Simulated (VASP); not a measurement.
# Te2Au (P-3m1) in VASP: a series of runs, part 3 of 3

VASP 6.6.1. The steps go on from the part before.

### Step 6. Relaxation of shape and atoms at fixed volume, r2SCAN (24.64 Å³/atom)

This run uses another cell than the first one, of 24.64 Å³/atom.

POSCAR

```
Te2Au
1.0
    4.1072969581      0.0000000000      0.0000000000
   -2.0536484790      3.5570235067      0.0000000000
    0.0000000000      0.0000000000      5.0603578554
Te Au
2 1
Direct
    0.6666666667      0.3333333333      0.2902417403
    0.3333333333      0.6666666667      0.7097582597
    0.0000000000      0.0000000000      0.0000000000
```

INCAR.step1

```
ALGO = Normal
EDIFF = 1E-5
EDIFFG = -0.005
ENCUT = 550
GGA = PE
GGA_COMPAT = False
IBRION = 2
ISIF = 3
ISMEAR = 0
LASPH = True
LCHARG = False
LREAL = False
LWAVE = True
NELM = 120
NELMIN = 4
NSW = 100
PREC = Accurate
SIGMA = 0.1
```

INCAR.step2

```
ALGO = Normal
EDIFF = 1E-7
EDIFFG = -0.01
ENCUT = 550
GGA_COMPAT = False
IBRION = 2
ISIF = 4
ISMEAR = 0
ISTART = 1
LASPH = True
LCHARG = False
LMIXTAU = True
LREAL = False
LWAVE = False
METAGGA = R2SCAN
NELM = 120
NELMIN = 4
NSW = 50
PREC = Accurate
SIGMA = 0.1
```

KPOINTS

```
k-points
0
Gamma
  12 12 8
```

Potentials or basis: VASP PAW PBE potentials, release 64 (Te, Au).

On the command line:

```console
cat potpaw_PBE.64/Te/POTCAR potpaw_PBE.64/Au/POTCAR > POTCAR
cp INCAR.step1 INCAR
mpirun -np 1 vasp_std > vasp.out
cp INCAR.step2 INCAR
mpirun -np 1 vasp_std > vasp.out
```

OUTCAR:

```text
EDIFF = 1E-7
   EDIFFG = -0.01
   ENCUT = 550
   IBRION = 2
   ISIF = 4
   ISMEAR = 0
   ISTART = 1
   LASPH = True
   LREAL = False
   METAGGA = R2SCAN
   NELM = 120
   NELMIN = 4
   NSW = 50
   PREC = Accurate

 ion  position               nearest neighbor table
   1  0.667  0.333  0.290-   3 2.79   3 2.79   3 2.79   2 3.18   2 3.18   2 3.18
   2  0.333  0.667  0.710-   3 2.79   3 2.79   3 2.79   1 3.18   1 3.18   1 3.18
   3  0.000  0.000  0.000-   1 2.79   2 2.79   1 2.79   2 2.79   1 2.79   2 2.79

  LATTYP: Found a hexagonal cell.
 ALAT       =     4.1072969581
 C/A-ratio  =     1.2320409035

  Lattice vectors:

 A1 = (   4.1072969581,   0.0000000000,   0.0000000000)
 A2 = (  -2.0536484790,   3.5570235067,   0.0000000000)
 A3 = (   0.0000000000,   0.0000000000,   5.0603578554)

Analysis of symmetry for initial positions (statically):
=====================================================================
 Subroutine PRICEL returns:
 Original cell was already a primitive cell.

 Routine SETGRP: Setting up the symmetry group for a
 hexagonal supercell.

 Subroutine GETGRP returns: Found 12 space group operations
 (whereof 12 operations were pure point group operations)
 out of a pool of 24 trial point group operations.

The static configuration has the point symmetry D_3d.

Analysis of symmetry for dynamics (positions and initial velocities):
=====================================================================
 Subroutine PRICEL returns:
 Original cell was already a primitive cell.

 Routine SETGRP: Setting up the symmetry group for a
 hexagonal supercell.

 Subroutine GETGRP returns: Found 12 space group operations
 (whereof 12 operations were pure point group operations)
 out of a pool of 24 trial point group operations.

The dynamic configuration has the point symmetry D_3d.

[... 140 lines left out ...]

 number of electron      22.9999999 magnetization

 Free energy of the ion-electron system (eV)
  ---------------------------------------------------
  ext. energy  EPLUGINS =         0.00000000
  ---------------------------------------------------
  free energy    TOTEN  =      -101.53682505 eV

  energy without entropy =     -101.53121465  energy(sigma->0) =     -101.53401985

------------------------ aborting loop because EDIFF is reached ----------------------------------------

  FORCE on cell =-STRESS in cart. coord.  units (eV):
  Direction    XX          YY          ZZ          XY          YZ          ZX
  --------------------------------------------------------------------------------------
  -------------------------------------------------------------------------------------
  Total        2.5397415      2.5397415      2.4158635      0.0000000      0.0000000      0.0000000
  in kB       55.0396960     55.0396960     52.3550893      0.0000000      0.0000000      0.0000000
  external PRESSURE =      54.1448271 kB  Pullay stress =       0.0000000 kB
[... 61 lines left out ...]
--------------------------------------- Ionic step        3  -------------------------------------------

 number of electron      22.9999999 magnetization

 Free energy of the ion-electron system (eV)
  ---------------------------------------------------
  ext. energy  EPLUGINS =         0.00000000
  ---------------------------------------------------
  free energy    TOTEN  =      -101.53807881 eV

  energy without entropy =     -101.53252544  energy(sigma->0) =     -101.53530212

 E-fermi :   8.3750     XC(G=0): -11.1666

 val. band max:        8.3729189000   @ k =   0.1667   0.1667   0.5000
 cond. band min:       8.4220735701   @ k =   0.0000   0.0000   0.2500
 fundamental gap:      0.0491546701
 Fermi energy:         8.3749875427

 k-point     1 :       0.0000    0.0000    0.0000
  band No.  band energies     occupation
      1      -6.1184      2.00000
      2      -2.0829      2.00000
      3       1.3097      2.00000
      4       2.0678      2.00000
      5       2.0678      2.00000
      6       3.3500      2.00000
      7       3.3500      2.00000
      8       4.3195      2.00000
      9       7.8758      2.00000
     10       7.8758      2.00000
     11       7.8772      2.00000
     12       7.8772      2.00000
     13       9.5325      0.00000
     14      11.9594      0.00000
[... 401 lines left out ...]
      2      -2.5840      2.00000
      3       1.7471      2.00000
      4       2.2560      2.00000
      5       2.5221      2.00000
      6       3.2730      2.00000
      7       3.2736      2.00000
      8       4.3046      2.00000
      9       5.8742      2.00000
     10       6.1341      2.00000
     11       6.6760      2.00000
     12       9.8546      0.00000
     13      10.5260      0.00000
     14      12.5845      0.00000
     15      13.1198      0.00000

 [... further k-points ...]

------------------------ aborting loop because EDIFF is reached ----------------------------------------

  FORCE on cell =-STRESS in cart. coord.  units (eV):
  Direction    XX          YY          ZZ          XY          YZ          ZX
  --------------------------------------------------------------------------------------
  -------------------------------------------------------------------------------------
  Total        2.4163809      2.4163809      2.4102719      0.0000000      0.0000000      0.0000000
  in kB       52.3663028     52.3663028     52.2339128      0.0000000      0.0000000      0.0000000
  external PRESSURE =      52.3221728 kB  Pullay stress =       0.0000000 kB
[... 18 lines left out ...]
  FREE ENERGIE OF THE ION-ELECTRON SYSTEM (eV)
  ---------------------------------------------------
  free  energy   TOTEN  =      -101.5380788110 eV

  energy  without entropy=     -101.5325254376  energy(sigma->0) =     -101.53530212

 reached required accuracy - stopping structural energy minimisation
```

Wall time 42 min (1 thread of Oxide Virtual Turin-like, shared host); peak memory 0.31 GiB.

Results:

```
Free energy                  : -101.5381 eV
Energy gained by relaxing    : 0.4 meV/atom
Ionic steps                  : 3
Pressure after relaxing      : 5.2 GPa
Largest force after relaxing : 0.006 eV/Å
Band gap on the k mesh       : zero (an odd number of electrons rules out a gap without spin polarisation)
```

Forces in eV/Å, atoms in the order of the input:
```
Te   0.000  0.000 -0.006
Te   0.000  0.000  0.006
Au   0.000  0.000  0.000
```

Step by step:
```csv
step,energy change (eV),largest force (eV/Å),pressure (GPa),volume (Å³)
1,0.0000,0.1182,5.41,73.93
2,-0.0011,0.0471,5.31,73.93
3,-0.0013,0.0065,5.23,73.93
```

Final structure:
```yaml
crystal:
  lattice:
    - [4.11208, 0.00000, 0.00000]
    - [-2.05604, 3.56117, 0.00000]
    - [0.00000, 0.00000, 5.04859]
  atoms:
    - { symbol: Te, position: [0.66667, 0.33333, 0.29222] }
    - { symbol: Te, position: [0.33333, 0.66667, 0.70778] }
    - { symbol: Au, position: [0.00000, 0.00000, 0.00000] }
```

Levels at points of the mesh, in eV from the Fermi level:
```
           k point  band 7  band 8  band 9  band 10  band 11  band 12  band 13  band 14  band 15
(0.00, 0.00, 0.00)   -5.02   -4.06   -0.50    -0.50    -0.50    -0.50     1.16     3.58     3.63
(0.50, 0.00, 0.00)   -4.71   -4.02   -3.87    -3.86    -2.77    -1.09     2.18     4.02     4.92
(0.00, 0.00, 0.50)   -5.06   -2.31   -1.94    -1.86    -1.86     1.51     1.51     4.51     4.94
(0.50, 0.00, 0.50)   -4.81   -4.77   -4.52    -1.82    -1.15    -0.70     0.53     4.48     5.07
```

Caveat: the PAW data sets were made with another functional, which shifts forces and pressure a little; spin-orbit coupling is left out, which moves the levels of the heavy elements; an odd number of electrons without spin polarisation forces a metal; a magnetic or distorted state may lie lower.

### Step 7. Relaxation of shape and atoms at fixed volume, r2SCAN (27.00 Å³/atom)

POSCAR

```
Te2Au
1.0
    4.2301347472      0.0000000000      0.0000000000
   -2.1150673736      3.6634041525      0.0000000000
    0.0000000000      0.0000000000      5.2275043752
Te Au
2 1
Direct
    0.6666666667      0.3333333333      0.2881403818
    0.3333333333      0.6666666667      0.7118596182
    0.0000000000      0.0000000000      0.0000000000
```

INCAR.step1

```
PREC = Accurate ; ENCUT = 550
ISMEAR = 0 ; SIGMA = 0.1
LREAL = F ; LASPH = T
NELM = 120 ; GGA = PE
ALGO = Normal ; EDIFF = 1E-5
LWAVE = T ; LCHARG = F
GGA_COMPAT = F ; IBRION = 2
ISIF = 3 ; EDIFFG = -0.005
NELMIN = 4 ; NSW = 100
```

INCAR.step2

```
PREC = Accurate ; ENCUT = 550
EDIFF = 1E-7 ; ISMEAR = 0
SIGMA = 0.1 ; LREAL = F
LASPH = T ; NELM = 120
ALGO = Normal ; ISIF = 4
LWAVE = F ; LCHARG = F
METAGGA = R2SCAN ; LMIXTAU = T
IBRION = 2 ; NSW = 50
EDIFFG = -0.01 ; ISTART = 1
GGA_COMPAT = F ; NELMIN = 4
```

KPOINTS

```
Automatic mesh
0
Gamma
  12 12 8
```

On the command line:

```console
cat potpaw_PBE.64/Te/POTCAR potpaw_PBE.64/Au/POTCAR > POTCAR
cp INCAR.step1 INCAR
mpirun -np 1 vasp_std > vasp.out
cp INCAR.step2 INCAR
mpirun -np 1 vasp_std > vasp.out
```

Wall time 27 min (1 thread of Oxide Virtual Turin-like, shared host); peak memory 0.32 GiB.

Results (log left out):

```
Free energy               : -101.5936 eV
Energy gained by relaxing : 0.4 meV/atom
Ionic steps               : 4
Pressure after relaxing   : -2.1 GPa
Band gap on the k mesh    : zero (an odd number of electrons rules out a gap without spin polarisation)
```

Step by step:
```tsv
step	energy change (eV)	largest force (eV/Å)	pressure (GPa)	volume (Å³)
1	0.0000	0.0937	-2.24	81.01
2	-0.0008	0.0584	-2.18	81.01
3	-0.0013	0.0127	-2.09	81.01
4	-0.0013	0.0004	-2.06	81.01
```

Final structure:
```
CELL_PARAMETERS angstrom
4.22393 0.00000 0.00000
-2.11197 3.65803 0.00000
0.00000 0.00000 5.24286
ATOMIC_POSITIONS crystal
Te 0.66667 0.33333 0.28583
Te 0.33333 0.66667 0.71417
Au 0.00000 0.00000 0.00000
```

Levels at points of the mesh, in eV from the Fermi level:
| k point | band 9 | band 10 | band 11 | band 12 | band 13 | band 14 |
| --- | --- | --- | --- | --- | --- | --- |
| (0.00, 0.00, 0.00) | -0.43 | -0.43 | -0.29 | -0.29 | 1.19 | 3.14 |
| (0.50, 0.00, 0.00) | -3.53 | -3.34 | -2.59 | -0.92 | 1.83 | 3.74 |
| (0.00, 0.00, 0.50) | -2.07 | -1.53 | -1.53 | 1.31 | 1.31 | 4.54 |
| (0.50, 0.00, 0.50) | -4.18 | -1.68 | -0.85 | -0.57 | 0.38 | 3.94 |

Caveat: the PAW data sets were made with another functional, which shifts forces and pressure a little; spin-orbit coupling is left out, which moves the levels of the heavy elements; an odd number of electrons without spin polarisation forces a metal; a magnetic or distorted state may lie lower.

### Step 8. The runs side by side

```csv
task,cell,cutoff (eV),gap on the mesh (eV),pressure (GPa)
single point,"a = 4.225, b = 4.225, c = 5.241 Å, angles 90.0, 90.0, 120.0°, 3 atoms, atomic positions A",520,none,-2.1
single point,"a = 4.259, b = 4.259, c = 5.308 Å, angles 90.0, 90.0, 120.0°, 3 atoms, atomic positions B",520,none,-3.7
single point,"a = 4.301, b = 4.301, c = 5.401 Å, angles 90.0, 90.0, 120.0°, 3 atoms, atomic positions C",520,none,-5.3
relaxation of shape and atoms at fixed volume,"relaxed from a = 4.107, b = 4.107, c = 5.060 Å, angles 90.0, 90.0, 120.0°, 3 atoms, atomic positions D",550,none,5.2
relaxation of shape and atoms at fixed volume,"relaxed from a = 4.230, b = 4.230, c = 5.228 Å, angles 90.0, 90.0, 120.0°, 3 atoms, atomic positions E",550,none,-2.1
```

Alike in all rows: level r2SCAN; potentials or basis VASP PAW PBE potentials, release 64 (Te, Au); no spin polarisation; k mesh 12 × 12 × 8; smearing gaussian 0.1 eV.

Caveats: the PAW data sets were made with another functional, which shifts forces and pressure a little; spin-orbit coupling is left out, which moves the levels of the heavy elements; an odd number of electrons without spin polarisation forces a metal; a magnetic or distorted state may lie lower; the cell stands under tension (at least some runs).

Absolute energies hang on the potentials; compare differences alone.

The gap in the log of VASP goes by the Fermi energy; the results here count the filled bands.